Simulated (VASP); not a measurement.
# BaTiO3 (Amm2) in VASP: a series of runs, part 2 of 2

VASP 6.6.1. Earlier steps stand in the parts before.

### 3 Single point, PBEsol

This run uses another cell than the first one, of 12.62 Å³/atom.

The input, INCAR:

```
PREC = Accurate
ENCUT = 520
EDIFF = 1E-7
ISMEAR = -1
SIGMA = 0.02
LREAL = F
LASPH = T
NELM = 100
ALGO = Normal
ISIF = 2
LWAVE = F
LCHARG = F
GGA = PS
NBANDS = 51
```

The input, KPOINTS:

```
regular mesh
0
Gamma
  7 5 5
```

The input, POSCAR:

```
BaTiO3
1.0
    3.9601095850      0.0000000000      0.0000000000
    0.0000000000      5.6709279650      0.0000000000
    0.0000000000      0.0000000000      5.6204586900
Ba Ti O
2 2 6
Direct
    0.0000000000      0.0000000000      0.0069755000
    0.0000000000      0.5000000000      0.5069755000
    0.5000000000      0.0000000000      0.5198276000
    0.5000000000      0.5000000000      0.0198276000
    0.0000000000      0.0000000000      0.4914393000
    0.5000000000      0.7544412000      0.7393188000
    0.5000000000      0.2455588000      0.7393188000
    0.0000000000      0.5000000000      0.9914393000
    0.5000000000      0.2544412000      0.2393188000
    0.5000000000      0.7455588000      0.2393188000
```

Potentials or basis: VASP PAW PBE potentials, release 64 (Ba_sv, Ti_sv, O).

Command:

```sh
$ cat potpaw_PBE.64/Ba_sv/POTCAR potpaw_PBE.64/Ti_sv/POTCAR potpaw_PBE.64/O/POTCAR > POTCAR
$ mpirun -np 1 vasp_std > vasp.out
```

OUTCAR:

```text
PREC = Accurate
   ENCUT = 520
   EDIFF = 1E-7
   ISMEAR = -1
   LREAL = F
   LASPH = T
   NELM = 100
   ISIF = 2
   GGA = PS

 ion  position               nearest neighbor table
   1  0.000  0.000  0.007-   5 2.72   9 2.78  10 2.78   9 2.78  10 2.78   8 2.84   8 2.84   6 2.85
                             7 2.85   6 2.85   7 2.85   5 2.90   3 3.38   3 3.38   4 3.46   4 3.46
   2  0.000  0.500  0.507-   8 2.72   7 2.78   6 2.78   6 2.78   7 2.78   5 2.84   5 2.84  10 2.85
                             9 2.85   9 2.85  10 2.85   8 2.90   4 3.38   4 3.38   3 3.46   3 3.46
   3  0.500  0.000  0.520-   6 1.86   7 1.86   5 1.99   5 1.99  10 2.14   9 2.14   1 3.38   1 3.38
                             2 3.46   2 3.46   2 3.46   2 3.46   1 3.50   1 3.50
   4  0.500  0.500  0.020-   9 1.86  10 1.86   8 1.99   8 1.99   6 2.14   7 2.14   2 3.38   2 3.38
                             1 3.46   1 3.46   1 3.46   1 3.46   2 3.50   2 3.50
   5  0.000  0.000  0.491-   3 1.99   3 1.99   1 2.72   2 2.84   2 2.84   1 2.90
   6  0.500  0.754  0.739-   3 1.86   4 2.14   2 2.78   2 2.78   1 2.85   1 2.85
   7  0.500  0.246  0.739-   3 1.86   4 2.14   2 2.78   2 2.78   1 2.85   1 2.85
   8  0.000  0.500  0.991-   4 1.99   4 1.99   2 2.72   1 2.84   1 2.84   2 2.90
   9  0.500  0.254  0.239-   4 1.86   3 2.14   1 2.78   1 2.78   2 2.85   2 2.85
  10  0.500  0.746  0.239-   4 1.86   3 2.14   1 2.78   1 2.78   2 2.85   2 2.85

  LATTYP: Found a simple orthorhombic cell.
 ALAT       =     3.9601095850
 B/A-ratio  =     1.4192684746
 C/A-ratio  =     1.4320128884

  Lattice vectors:

 A1 = (  -3.9601095850,   0.0000000000,   0.0000000000)
 A2 = (   0.0000000000,   0.0000000000,   5.6204586900)
 A3 = (   0.0000000000,   5.6709279650,   0.0000000000)

Analysis of symmetry for initial positions (statically):
=====================================================================
 Subroutine PRICEL returns following result:

  LATTYP: Found a base centered orthorhombic cell.
 ALAT       =     5.6204586900
 B/A-ratio  =     1.0089795652
 C/A-ratio  =     0.7045883269

  Lattice vectors:

 A1 = (   0.0000000000,  -2.8354639825,  -2.8102293450)
 A2 = (   0.0000000000,   2.8354639825,  -2.8102293450)
[... 173 lines left out ...]
   LRPA    =     F    only Hartree local field effects (RPA)
 non-spin polarized calculation
  energy-cutoff  :      520.00
  volume of cell :      126.22
 maximum number of plane-waves:      3427
 NGX is ok and might be reduce to    30
   NGX = 15   NGY = 21   NGZ = 21

 number of electron      79.9999985 magnetization

 Free energy of the ion-electron system (eV)
  ---------------------------------------------------
  ext. energy  EPLUGINS =         0.00000000
  ---------------------------------------------------
  free energy    TOTEN  =       -83.98410846 eV

  energy without entropy =      -83.98410846  energy(sigma->0) =      -83.98410846

 E-fermi :   4.1644     XC(G=0): -11.5885

 val. band max:        3.7583575950   @ k =   0.4286   0.0000   0.0000
 cond. band min:       5.9214818478   @ k =   0.0000   0.0000   0.0000
 fundamental gap:      2.1631242528
 Fermi energy:         4.1643590159

 k-point     1 :       0.0000    0.0000    0.0000
  band No.  band energies     occupation
      1     -52.2725      2.00000
      2     -52.2703      2.00000
      3     -28.7107      2.00000
      4     -28.7101      2.00000
      5     -28.6581      2.00000
      6     -28.6557      2.00000
[... 1285 lines left out ...]
     50      11.3747      0.00000
     51      11.5682      0.00000

 [... further k-points ...]

------------------------ aborting loop because EDIFF is reached ----------------------------------------

  FORCE on cell =-STRESS in cart. coord.  units (eV):
  Direction    XX          YY          ZZ          XY          YZ          ZX
  --------------------------------------------------------------------------------------
  -------------------------------------------------------------------------------------
  Total        1.5187568      1.4048940      3.6964595      0.0000000      0.0000000      0.0000000
  in kB       19.2781659     17.8328617     46.9205878      0.0000000      0.0000000      0.0000000
  external PRESSURE =      28.0105384 kB  Pullay stress =       0.0000000 kB

 VOLUME and BASIS-vectors are now :
 -----------------------------------------------------------------------------
  energy-cutoff  :      520.00
  volume of cell :      126.22
      direct lattice vectors                 reciprocal lattice vectors
     3.960109585  0.000000000  0.000000000     0.252518265  0.000000000  0.000000000
     0.000000000  5.670927965  0.000000000     0.000000000  0.176337983  0.000000000
     0.000000000  0.000000000  5.620458690     0.000000000  0.000000000  0.177921422

 POSITION                                       TOTAL-FORCE (eV/Angst)
 -----------------------------------------------------------------------------------
      0.00000      0.00000      0.03921        -0.000000      0.000000     -0.050698
      0.00000      2.83546      2.84943        -0.000000      0.000000     -0.050698
      1.98005      0.00000      2.92167        -0.000000      0.000000     -0.169601
      1.98005      2.83546      0.11144         0.000000     -0.000000     -0.169601
      0.00000      0.00000      2.76211        -0.000000      0.000000      0.052142
      1.98005      4.27838      4.15531        -0.000000     -0.059671      0.084079
      1.98005      1.39255      4.15531         0.000000      0.059671      0.084079
      0.00000      2.83546      5.57234        -0.000000      0.000000      0.052142
      1.98005      1.44292      1.34508        -0.000000     -0.059671      0.084079
      1.98005      4.22801      1.34508         0.000000      0.059671      0.084079
 -----------------------------------------------------------------------------------
    total drift:                                0.000000      0.000000      0.000979

  FREE ENERGIE OF THE ION-ELECTRON SYSTEM (eV)
  ---------------------------------------------------
  free  energy   TOTEN  =       -83.9841084634 eV

  energy  without entropy=      -83.9841084634  energy(sigma->0) =      -83.98410846
```

Wall time 2.7 min (1 thread of Intel Xeon 6975P-C (Granite Rapids), shared host); peak memory 0.34 GiB.

Results:

```yaml
Free_energy: -83.9841 eV
Pressure: 2.8 GPa
Largest_force: 0.170 eV/Å
Band_gap_on_the_k_mesh: 2.16 eV
```

Forces in eV/Å, atoms in the order of the input:
```
Ba   0.000  0.000 -0.051
Ba   0.000  0.000 -0.051
Ti   0.000  0.000 -0.170
Ti   0.000  0.000 -0.170
O    0.000  0.000  0.052
O    0.000 -0.060  0.084
O    0.000  0.060  0.084
O    0.000  0.000  0.052
O    0.000 -0.060  0.084
O    0.000  0.060  0.084
```

Caveat: the PAW data sets were made with another functional, which shifts forces and pressure a little; spin-orbit coupling is left out, which moves the levels of the heavy elements. A k mesh can miss the band edges.
